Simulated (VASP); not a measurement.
Input of a VASP 6.6.1 run:

File INCAR:

```
SYSTEM = NbB2
ALGO = Fast
EDIFF = 1E-7
EDIFFG = -0.002
ENCUT = 520
GGA = PS
IBRION = 2
ISIF = 3
ISMEAR = 0
KPAR = 4
LASPH = .True.
LCHARG = .False.
LREAL = .False.
LWAVE = .False.
NELM = 80
NSW = 80
PREC = Accurate
SIGMA = 0.1
```

File KPOINTS:

```
k-points
0
Gamma
  9 9 8
  0 0 0
```

POSCAR

```
NbB2                                    
1.0
    3.0938501913      0.0000000000     -0.0000000000
   -1.5469250956      2.6793528651     -0.0000000000
    0.0000000000     -0.0000000000      3.2903479488
  Nb              B             
     1     2
Direct
     0.0000000000000000    0.0000000000000000    0.0000000000000000
     0.3333333300000021    0.6666666699999979    0.5000000000000000
     0.6666666699999979    0.3333333300000021    0.5000000000000000
```

Potentials or basis: VASP PAW PBE potentials, release 64 (Nb_sv, B).

Command:

```console
$ cat potpaw_PBE.64/Nb_sv/POTCAR potpaw_PBE.64/B/POTCAR > POTCAR
$ mpirun -np 4 vasp_std > vasp.out
```

Task: Predict the band gap on the k mesh.

Result: None (metal or under the smearing width).

Final structure:
```cif
data_structure
_symmetry_space_group_name_H-M 'P 1'
_symmetry_Int_Tables_number 1
_cell_length_a 3.0939
_cell_length_b 3.0939
_cell_length_c 3.2903
_cell_angle_alpha 90.000
_cell_angle_beta 90.000
_cell_angle_gamma 120.000
_cell_volume 27.28
loop_
_atom_site_label
_atom_site_type_symbol
_atom_site_fract_x
_atom_site_fract_y
_atom_site_fract_z
_atom_site_occupancy
Nb1 Nb 0.00000 0.00000 0.00000 1
B1 B 0.33333 0.66667 0.50000 1
B2 B 0.66667 0.33333 0.50000 1
```

Caveat: the relaxation stopped at its first step, so nothing moved.

Run time: the PBEsol cell relaxation behind this (3 atoms in its input) needed 12 s of wall time on 4 MPI ranks of Intel Xeon Platinum 8259CL (Skylake/Cascade Lake). The host was shared with other jobs.
